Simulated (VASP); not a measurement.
YbB6, 7 atoms in the cell. The structure is cubic, space group Pm-3m (No. 221). Conventional cell: a = 4.144 Å, b = 4.144 Å, c = 4.144 Å, α = 90.00°, β = 90.00°, γ = 90.00°. Around Yb (site symmetry m-3m) lie 24 B at 3.05 Å. Around B (site symmetry 4mm) lie 5 B at 1.72 Å. 

* Program: VASP 6.6.1
* Task: band structure
* Functional: TB-mBJ
* Potentials or basis: VASP PAW PBE potentials, release 64 (Yb, B)
* Cutoff: 520 eV
* k mesh: 8 × 8 × 8
* Occupations: gaussian, width 0.02 eV
* Spin: collinear spin, ferromagnetic start
* Starting moments: [1.0, 0.0, 0.0, 0.0, 0.0, 0.0, 0.0] μB
* Ladder: gaps
* Further INCAR settings: ALGO = Normal; EDIFF = 1e-07

Potentials or basis: VASP PAW PBE potentials, release 64 (Yb, B).

Command:

```sh
$ cat potpaw_PBE.64/Yb/POTCAR potpaw_PBE.64/B/POTCAR > POTCAR
$ cp INCAR.step1 INCAR
$ mpirun -np 2 vasp_std > vasp.out
$ cp INCAR.step2 INCAR
$ mpirun -np 2 vasp_std > vasp.out
```

Hardware: 2 MPI ranks on Intel(R) Xeon(R) 6975P-C (Granite Rapids) (shared host).

Estimate the wall time of this run.

Run time: 4 min on 2 MPI ranks on Intel(R) Xeon(R) 6975P-C (Granite Rapids), on a shared host, peak memory 0.35 GiB a rank. Counts: scf iterations 78, k points 35.
